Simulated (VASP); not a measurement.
# Fe2CoO4 with SCAN: from relaxation to properties, part 5 of 8

Aim: relax Fe2CoO4, then compute properties on the relaxed cell. Left out of this account: 1 further run (phonons: its modes failed a check). The start is a computed cell from the Materials Project.

VASP 6.6.1; SCAN, spin-polarised from a ferromagnetic start; plane waves and PAW (Fe, Co, O).

Still holding for the runs below: The magnetic state follows from one typed start and may not be the lowest.

So far, gap on the k-mesh (eV): step 2 (relaxing cell and atoms (SCAN)) 0.297.

## Step 5: Density of states (SCAN)

A density of states needs more k-points than a total energy; ISMEAR = -5 takes tetrahedra, and LORBIT projects the states on the PAW spheres. The mesh is finer than in the run before.

Input file INCAR:

```
SYSTEM = Fe2CoO4
PREC = Accurate
ENCUT = 520
EDIFF = 1E-06
NELM = 100
ISMEAR = -5
SIGMA = 0.05
LREAL = .FALSE.
ALGO = Normal
METAGGA = SCAN
LASPH = .TRUE.
NBANDS = 103
ISPIN = 2
MAGMOM = 4.151 4.151 4.151 4.151 2.8 2.8 0.379 0.379 0.379 0.379 0.379 0.379 0.379 0.379
LMAXMIX = 4
LORBIT = 11
LWAVE = .FALSE.
LCHARG = .FALSE.
KPAR = 8
NEDOS = 2001
```

Input file POSCAR:

```
Fe2CoO4
1.0
    0.0000000000      4.2126257770      4.2126257770
    4.2126257770      0.0000000000      4.2126257770
    4.2126257770      4.2126257770      0.0000000000
Fe Co O
4 2 8
Direct
    0.6250000000      0.6250000000      0.1250000000
    0.6250000000      0.1250000000      0.6250000000
    0.1250000000      0.6250000000      0.6250000000
    0.6250000000      0.6250000000      0.6250000000
    0.2500000000      0.2500000000      0.2500000000
    0.0000000000      0.0000000000      0.0000000000
    0.8655587884      0.8655587884      0.4033236349
    0.8655587884      0.4033236349      0.8655587884
    0.4033236349      0.8655587884      0.8655587884
    0.8655587884      0.8655587884      0.8655587884
    0.3844412116      0.3844412116      0.8466763651
    0.3844412116      0.8466763651      0.3844412116
    0.8466763651      0.3844412116      0.3844412116
    0.3844412116      0.3844412116      0.3844412116
```

Input file KPOINTS:

```
Automatic mesh
0
Gamma
6 6 6
0 0 0
```

PAW data sets: Fe, Co and O (PBE family, release 64).

Command:

```console
$ mpirun -np 8 vasp_std
```

Log:

```text
[... set-up lines as in an earlier step ...]
 entering main loop
       N       E                     dE             d eps       ncg     rms          rms(c)
DAV:   1     0.104923822183E+04    0.10492E+04   -0.39277E+04  6592   0.115E+03
DAV:   2    -0.256200829955E+02   -0.10749E+04   -0.92655E+03  6632   0.329E+02
DAV:   3    -0.216033319798E+03   -0.19041E+03   -0.16341E+03  7103   0.144E+02
DAV:   4    -0.226590614378E+03   -0.10557E+02   -0.10396E+02  7410   0.379E+01
DAV:   5    -0.226789224715E+03   -0.19861E+00   -0.19825E+00  8752   0.502E+00    0.537E+01
DAV:   6    -0.212388075236E+03    0.14401E+02   -0.16980E+02  9520   0.118E+02    0.992E+01
DAV:   7    -0.175501934796E+03    0.36886E+02   -0.58757E+01  8311   0.798E+01    0.523E+01
DAV:   8    -0.176646292540E+03   -0.11444E+01   -0.18410E+01  9042   0.487E+01    0.339E+01
DAV:   9    -0.176366501920E+03    0.27979E+00   -0.60452E+00  9017   0.394E+01    0.281E+01
DAV:  10    -0.175442881598E+03    0.92362E+00   -0.58244E+00  9001   0.311E+01    0.203E+01
DAV:  11    -0.177434786016E+03   -0.19919E+01   -0.20928E+00  8931   0.139E+01    0.835E+00
DAV:  12    -0.177406256384E+03    0.28530E-01   -0.90590E-01  9427   0.116E+01    0.246E+00
DAV:  13    -0.177440609292E+03   -0.34353E-01   -0.29663E-01  7183   0.251E+00    0.932E-01
DAV:  14    -0.177439886983E+03    0.72231E-03   -0.12329E-02  7877   0.968E-01    0.500E-01
DAV:  15    -0.177440571247E+03   -0.68426E-03   -0.32696E-03  9828   0.653E-01    0.424E-01
DAV:  16    -0.177442712840E+03   -0.21416E-02   -0.18101E-03  9040   0.364E-01    0.130E-01
DAV:  17    -0.177442669198E+03    0.43642E-04   -0.37780E-04  7619   0.130E-01    0.946E-02
DAV:  18    -0.177442692293E+03   -0.23095E-04   -0.12451E-04  9946   0.135E-01    0.592E-02
DAV:  19    -0.177442771991E+03   -0.79698E-04   -0.50829E-05  9411   0.479E-02    0.464E-02
DAV:  20    -0.177442749459E+03    0.22532E-04   -0.14963E-05  7763   0.298E-02    0.157E-02
DAV:  21    -0.177442717387E+03    0.32072E-04   -0.22273E-06  6082   0.101E-02    0.826E-03
DAV:  22    -0.177442708625E+03    0.87628E-05   -0.99553E-07  3971   0.712E-03    0.890E-03
DAV:  23    -0.177442717518E+03   -0.88929E-05   -0.80325E-07  4021   0.573E-03    0.339E-03
DAV:  24    -0.177442720364E+03   -0.28468E-05   -0.82141E-08  3947   0.159E-03    0.233E-03
DAV:  25    -0.177442717310E+03    0.30540E-05   -0.32229E-08  3877   0.988E-04    0.158E-03
DAV:  26    -0.177442715890E+03    0.14206E-05   -0.10585E-08  3877   0.535E-04    0.351E-04
DAV:  27    -0.177442715830E+03    0.60026E-07   -0.55496E-09  3849   0.508E-04
   1 F= -.17744272E+03 E0= -.17744272E+03  d E =0.000000E+00  mag=    26.0000
```

Wall time 6.2 min (8 MPI ranks of Intel Xeon Platinum 8488C (Sapphire Rapids), shared host); peak memory 5.3 GiB; 49 min of CPU time.

Parts of OUTCAR (step 5):

```text
   k-points           NKPTS =     16   k-points in BZ     NKDIM =     16   number of bands    NBANDS=    103

   NELECT =      98.0000    total number of electrons

 E-fermi :   4.2537

 spin component 1
 k-point     1 :       0.0000    0.0000    0.0000
  band No.  band energies     occupation
    ...
     58       3.9444      1.00000
     59       3.9444      1.00000
     60       3.9446      1.00000
     61       4.2516      1.00000
     62       4.2519      1.00000
     63       7.2560      0.00000
     64      11.7296      0.00000
     65      12.0242      0.00000
     66      12.0242      0.00000
     67      12.0244      0.00000
    ...

 k-point     2 :       0.1667    0.0000    0.0000
  band No.  band energies     occupation
    ...
     58       3.7447      1.00000
     59       3.9060      1.00000
     60       3.9061      1.00000
     61       4.1781      1.00000
     62       4.1784      1.00000
     63       7.6780      0.00000
     64      11.4417      0.00000
     65      12.1000      0.00000
     66      12.1001      0.00000
     67      12.2130      0.00000
    ...

  Total        0.0011090      0.0011090      0.0011090      0.0000000      0.0000000      0.0000000
  in kB        0.0118834      0.0118834      0.0118834      0.0000000      0.0000000      0.0000000
  external PRESSURE =       0.0118834 kB  Pullay stress =       0.0000000 kB

 POSITION                                       TOTAL-FORCE (eV/Angst)
 -----------------------------------------------------------------------------------
      3.15947      3.15947      5.26578        -0.000000     -0.000000     -0.000000
      3.15947      5.26578      3.15947        -0.000000     -0.000000     -0.000000
      5.26578      3.15947      3.15947        -0.000000     -0.000000     -0.000000
      5.26578      5.26578      5.26578        -0.000000     -0.000000     -0.000000
      2.10631      2.10631      2.10631        -0.000000     -0.000000     -0.000000
      0.00000      0.00000      0.00000        -0.000000     -0.000000     -0.000000
      5.34533      5.34533      7.29255        -0.000166     -0.000166      0.000166
      5.34533      7.29255      5.34533        -0.000166      0.000166     -0.000166
      7.29255      5.34533      5.34533         0.000166     -0.000166     -0.000166
      7.29255      7.29255      7.29255         0.000166      0.000166      0.000166
      5.18624      5.18624      3.23901         0.000166      0.000166     -0.000166
      5.18624      3.23901      5.18624         0.000166     -0.000166      0.000166
      3.23901      5.18624      5.18624        -0.000166      0.000166      0.000166
      3.23901      3.23901      3.23901        -0.000166     -0.000166     -0.000166
 -----------------------------------------------------------------------------------
    total drift:                               -0.000000     -0.000000     -0.000000

  FREE ENERGIE OF THE ION-ELECTRON SYSTEM (eV)
  ---------------------------------------------------
  free  energy   TOTEN  =      -177.4427158296 eV

  energy  without entropy=     -177.4427158296  energy(sigma->0) =     -177.44271583

 magnetization (x)
# of ion       s       p       d       tot
------------------------------------------
    1        0.029   0.027   4.095   4.151
    2        0.029   0.027   4.095   4.151
    3        0.029   0.027   4.095   4.151
    4        0.029   0.027   4.095   4.151
    5        0.034   0.074   2.691   2.800
    6        0.034   0.074   2.691   2.800
    7        0.026   0.353   0.000   0.379
    8        0.026   0.353   0.000   0.379
    9        0.026   0.353   0.000   0.379
   10        0.026   0.353   0.000   0.379
   11        0.026   0.353   0.000   0.379
   12        0.026   0.353   0.000   0.379
   13        0.026   0.353   0.000   0.379
   14        0.026   0.353   0.000   0.379
--------------------------------------------------
tot          0.396   3.080  21.761  25.238

[... 7 parts as in an earlier step ...]

[... 14 further parts left out ...]
```

Numbers from this step:

* SCF cycles: 27
* irreducible k-points: 16
* free energy (TOTEN): -177.4427 eV
* Fermi energy: 4.254 eV
* pressure: 0.001188 GPa
* moment of the cell, from the last line of the log: 26 μB
* gap on the k-mesh: 0.2976 eV
* least direct gap on the k-mesh: 0.2976 eV

The density of states has structure finer than the step of the table below, so its rows give means over 1 eV, whole bins alone (the curve runs from -12.0 to 7.88 eV). Peaks (eV: height): total down -3.8: 17.0, -0.5: 16.9, 1.5: 27.1, 3.2: 15.9; total up -7.2: 14.8, -6.9: 12.5, -6.4: 21.0, -4.0: 22.2; Fe d up -6.4: 11.9, -4.9: 6.91, -4.6: 6.89, -4.0: 10.1; Fe d down 0.8: 7.77, 1.5: 23.3, 2.0: 4.24, 3.2: 7.48; O p up -7.2: 4.40, -6.4: 5.37, -4.0: 5.70, -3.3: 5.96.

States under -12.0 eV and over 7.9 eV are left out. Density of states against energy, zero at the valence-band top; means over each step; 7 of 15 lines; values in states/eV/cell:

```
energy (eV)  total down  total up  Fe d up  Fe d down   O p up  O p down  Co d up
         -9           0    8.0e-4   2.6e-4          0   2.4e-4         0        0
         -8           0      1.03    0.350          0    0.309         0   0.0429
         -7       0.223      8.68     3.73     0.0248     2.52    0.0944    0.378
         -6        3.51      7.52     3.81      0.278     1.90      1.59    0.489
         -5        5.04      7.52     4.23      0.622     1.40      2.33    0.830
         -4        8.75      8.65     3.54       1.53     2.24      4.51     1.50
         -3        4.25      5.42     1.11      0.363     1.76      2.43     1.51
         -2        2.27      6.14    0.760     0.0764     1.48      1.42     3.04
         -1       0.951      6.27     1.41      0.105     2.51    0.0494     1.46
          0        3.23      2.88    0.724      0.412     1.35     0.231    0.486
          1        10.6         0        0       8.79        0     0.499        0
          2        5.65         0        0       3.05        0     0.383        0
          3        7.65    0.0209        0       3.45  0.00124      1.33        0
          4        1.99     0.177   6.6e-4      0.647   0.0223     0.416   5.9e-5
          5       0.146     0.439  0.00376    0.00258   0.0828    0.0188  0.00153
          6       0.368     0.689  0.00988     0.0101    0.144    0.0702  0.00772
          7       0.552     0.981   0.0127     0.0209    0.176     0.122   0.0234
```

The gap on this mesh is 0.30 eV. In the top eV of the valence band the largest shares in the PAW spheres are Co d 40 %, O p 30 % and Fe d 20 %. The rest lies in smaller channels or between the spheres.

## Step 6: Volume scan with SCAN, volume scale 0.94

An equation of state needs energies on both sides of the minimum, all on one mesh and cutoff.

INCAR: that of step 5 with these lines changed.

```diff
@@ -5,3 +5,3 @@
 NELM = 100
-ISMEAR = -5
+ISMEAR = 0
 SIGMA = 0.05
@@ -11,3 +11,3 @@
 LASPH = .TRUE.
-NBANDS = 103
+NBANDS = 85
 ISPIN = 2
@@ -19,2 +19,2 @@
 KPAR = 8
-NEDOS = 2001
+ISIF = 2
```

POSCAR: that of step 5 with these lines changed.

```diff
@@ -2,5 +2,5 @@
 1.0
-    0.0000000000      4.2126257770      4.2126257770
-    4.2126257770      0.0000000000      4.2126257770
-    4.2126257770      4.2126257770      0.0000000000
+    0.0000000000      4.1266296924      4.1266296924
+    4.1266296924      0.0000000000      4.1266296924
+    4.1266296924      4.1266296924      0.0000000000
 Fe Co O
```

Input file KPOINTS:

```
Automatic mesh
0
Gamma
4 4 4
0 0 0
```

Command:

```console
$ mpirun -np 8 vasp_std
```

Log:

```text
[... set-up lines as in an earlier step ...]
 entering main loop
       N       E                     dE             d eps       ncg     rms          rms(c)
DAV:   1     0.111696571549E+04    0.11170E+04   -0.41975E+04  2720   0.142E+03
DAV:   2    -0.792855589287E+01   -0.11249E+04   -0.98875E+03  2752   0.391E+02
DAV:   3    -0.212906873174E+03   -0.20498E+03   -0.18050E+03  2906   0.179E+02
DAV:   4    -0.225243452850E+03   -0.12337E+02   -0.12121E+02  3304   0.479E+01
DAV:   5    -0.225512988294E+03   -0.26954E+00   -0.26929E+00  3475   0.698E+00    0.581E+01
DAV:   6    -0.212561021645E+03    0.12952E+02   -0.19828E+02  3912   0.145E+02    0.102E+02
DAV:   7    -0.175481083033E+03    0.37080E+02   -0.76456E+01  3369   0.106E+02    0.510E+01
DAV:   8    -0.176829821282E+03   -0.13487E+01   -0.19307E+01  3737   0.618E+01    0.361E+01
DAV:   9    -0.176963247555E+03   -0.13343E+00   -0.99686E+00  3726   0.549E+01    0.387E+01
DAV:  10    -0.175865432521E+03    0.10978E+01   -0.25731E+00  3712   0.215E+01    0.206E+01
DAV:  11    -0.176257161071E+03   -0.39173E+00   -0.16477E+01  3822   0.247E+01    0.134E+01
DAV:  12    -0.176882436279E+03   -0.62528E+00   -0.95430E-01  3462   0.950E+00    0.949E+00
DAV:  13    -0.176916859256E+03   -0.34423E-01   -0.10087E-01  2969   0.186E+00    0.906E+00
DAV:  14    -0.176797071585E+03    0.11979E+00   -0.13406E-02  3716   0.171E+00    0.995E+00
DAV:  15    -0.177347792615E+03   -0.55072E+00   -0.10623E-01  3871   0.548E+00    0.783E+00
DAV:  16    -0.177311290959E+03    0.36502E-01   -0.69401E-02  3983   0.507E+00    0.584E+00
DAV:  17    -0.177227070604E+03    0.84220E-01   -0.73268E-02  4174   0.581E+00    0.431E+00
DAV:  18    -0.177190873108E+03    0.36197E-01   -0.49600E-02  4323   0.275E+00    0.383E+00
DAV:  19    -0.177114394826E+03    0.76478E-01   -0.29137E-02  3839   0.406E+00    0.266E+00
DAV:  20    -0.177028852487E+03    0.85542E-01   -0.12100E-01  4137   0.470E+00    0.251E+00
DAV:  21    -0.177037803128E+03   -0.89506E-02   -0.44319E-02  3916   0.137E+00    0.156E+00
DAV:  22    -0.177041957052E+03   -0.41539E-02   -0.58477E-03  3533   0.465E-01    0.111E+00
DAV:  23    -0.177040785597E+03    0.11715E-02   -0.17924E-03  4388   0.661E-01    0.674E-01
DAV:  24    -0.177039757668E+03    0.10279E-02   -0.27266E-03  4201   0.853E-01    0.253E-01
DAV:  25    -0.177039668534E+03    0.89134E-04   -0.13887E-03  3292   0.203E-01    0.205E-01
DAV:  26    -0.177039262806E+03    0.40573E-03   -0.12835E-03  4218   0.603E-01    0.156E-01
DAV:  27    -0.177039341185E+03   -0.78380E-04   -0.36064E-04  3202   0.948E-02    0.113E-01
DAV:  28    -0.177039368491E+03   -0.27305E-04   -0.43139E-05  3975   0.910E-02    0.628E-02
DAV:  29    -0.177039368370E+03    0.12093E-06   -0.33936E-05  3877   0.478E-02    0.503E-02
DAV:  30    -0.177039325835E+03    0.42535E-04   -0.85693E-06  3280   0.255E-02    0.243E-02
DAV:  31    -0.177039307268E+03    0.18567E-04   -0.32110E-06  2321   0.185E-02    0.140E-02
DAV:  32    -0.177039305716E+03    0.15527E-05   -0.41085E-06  2284   0.210E-02    0.618E-03
DAV:  33    -0.177039304433E+03    0.12823E-05   -0.24234E-06  2067   0.109E-02    0.593E-03
DAV:  34    -0.177039302516E+03    0.19174E-05   -0.62216E-07  1568   0.695E-03    0.329E-03
DAV:  35    -0.177039303314E+03   -0.79777E-06   -0.71499E-07  1453   0.735E-03
   1 F= -.17703930E+03 E0= -.17703919E+03  d E =-.236152E-03  mag=    25.9968
```

The job ended after 4.3 min (8 MPI ranks; peak memory 4.2 GiB).

OUTCAR, selected parts (step 6):

```text
   k-points           NKPTS =      8   k-points in BZ     NKDIM =      8   number of bands    NBANDS=     85

   ENCUT  =  520.0 eV  38.22 Ry    6.18 a.u.  10.85 10.85 10.85*2*pi/ulx,y,z

   NELECT =      98.0000    total number of electrons

 E-fermi :   5.1891

 spin component 1
 k-point     1 :       0.0000    0.0000    0.0000
  band No.  band energies     occupation
    ...
     58       4.8109      1.00000
     59       4.8109      1.00000
     60       4.8112      1.00000
     61       5.1316      0.94803
     62       5.1318      0.94741
     63       8.2903      0.00000
     64      12.9066      0.00000
     65      12.9669      0.00000
     66      12.9669      0.00000
     67      12.9670      0.00000
    ...

 k-point     2 :       0.2500    0.0000    0.0000
  band No.  band energies     occupation
    ...
     58       4.4732      1.00000
     59       4.7120      1.00000
     60       4.7122      1.00000
     61       4.9939      1.00000
     62       4.9940      1.00000
     63       9.1583      0.00000
     64      12.1497      0.00000
     65      13.1760      0.00000
     66      13.1761      0.00000
     67      13.5379      0.00000
    ...

  Total       12.5344675     12.5344675     12.5344675      0.0000000     -0.0000000      0.0000000
  in kB      142.8893895    142.8893895    142.8893895      0.0000000     -0.0000000      0.0000000
  external PRESSURE =     142.8893895 kB  Pullay stress =       0.0000000 kB

 POSITION                                       TOTAL-FORCE (eV/Angst)
 -----------------------------------------------------------------------------------
      3.09497      3.09497      5.15829        -0.000000     -0.000000     -0.000000
      3.09497      5.15829      3.09497        -0.000000     -0.000000     -0.000000
      5.15829      3.09497      3.09497        -0.000000     -0.000000     -0.000000
      5.15829      5.15829      5.15829        -0.000000     -0.000000     -0.000000
      2.06331      2.06331      2.06331        -0.000000     -0.000000     -0.000000
      0.00000      0.00000      0.00000        -0.000000     -0.000000     -0.000000
      5.23621      5.23621      7.14368        -0.182568     -0.182568      0.182568
      5.23621      7.14368      5.23621        -0.182568      0.182568     -0.182568
      7.14368      5.23621      5.23621         0.182568     -0.182568     -0.182568
      7.14368      7.14368      7.14368         0.182568      0.182568      0.182568
      5.08037      5.08037      3.17289         0.182568      0.182568     -0.182568
      5.08037      3.17289      5.08037         0.182568     -0.182568      0.182568
      3.17289      5.08037      5.08037        -0.182568      0.182568      0.182568
      3.17289      3.17289      3.17289        -0.182568     -0.182568     -0.182568
 -----------------------------------------------------------------------------------
    total drift:                               -0.000000     -0.000000     -0.000000

  FREE ENERGIE OF THE ION-ELECTRON SYSTEM (eV)
  ---------------------------------------------------
  free  energy   TOTEN  =      -177.0393033139 eV

  energy  without entropy=     -177.0390671617  energy(sigma->0) =     -177.03918524

 magnetization (x)
# of ion       s       p       d       tot
------------------------------------------
    1        0.029   0.030   4.087   4.147
    2        0.029   0.030   4.087   4.147
    3        0.029   0.030   4.087   4.147
    4        0.029   0.030   4.087   4.147
    5        0.035   0.085   2.680   2.799
    6        0.035   0.085   2.680   2.799
    7        0.028   0.354   0.000   0.382
    8        0.028   0.354   0.000   0.382
    9        0.028   0.354   0.000   0.382
   10        0.028   0.354   0.000   0.382
   11        0.028   0.354   0.000   0.382
   12        0.028   0.354   0.000   0.382
   13        0.028   0.354   0.000   0.382
   14        0.028   0.354   0.000   0.382
--------------------------------------------------
tot          0.411   3.126  21.707  25.245

[... 4 parts as in an earlier step ...]

[... 16 further parts left out ...]
```

The scan keeps the cell's shape and the fractional positions fixed.

This step gave:

- SCF cycles: 35
- bands: 85
- irreducible k-points: 8
- free energy (TOTEN): -177.0393 eV
- energy at zero smearing: -177.0392 eV
- Fermi energy: 5.189 eV
- pressure: 14.29 GPa
- moment of the cell, from the last line of the log: 26.00 μB
- gap on the k-mesh: 0.1141 eV
- least direct gap on the k-mesh: 0.1141 eV

Force by atom:

```
atom  x (eV/Å)  y (eV/Å)  z (eV/Å)   size
 Fe1     0.000     0.000     0.000  0.000
 Fe2     0.000     0.000     0.000  0.000
 Fe3     0.000     0.000     0.000  0.000
 Fe4     0.000     0.000     0.000  0.000
 Co5     0.000     0.000     0.000  0.000
 Co6     0.000     0.000     0.000  0.000
  O7    -0.183    -0.183     0.183  0.316
  O8    -0.183     0.183    -0.183  0.316
  O9     0.183    -0.183    -0.183  0.316
 O10     0.183     0.183     0.183  0.316
 O11     0.183     0.183    -0.183  0.316
 O12     0.183    -0.183     0.183  0.316
 O13    -0.183     0.183     0.183  0.316
 O14    -0.183    -0.183    -0.183  0.316
```

The pressure here is 14.29 GPa.

(Part 5 of 8 ends here.)

[Lines on the potential files, build, host, timing and source positions are cut from VASP's logs without a mark.]

[Logs are printed without paths, hosts, clocks, repeated set-up lines and the standing remarks that a program may print on its own settings, such as how far it seeks lower states.]

[Hosts, paths, dates, database ids (printed as entryN), source tags and the programs' standing remarks are cut or masked in the printed files.]

[A measured line is paired with the nearest computed mode of its activity, which favours agreement.]

[In band tables of VASP the shares of atoms and orbitals are scaled to a sum of 1 inside the atoms' spheres.]
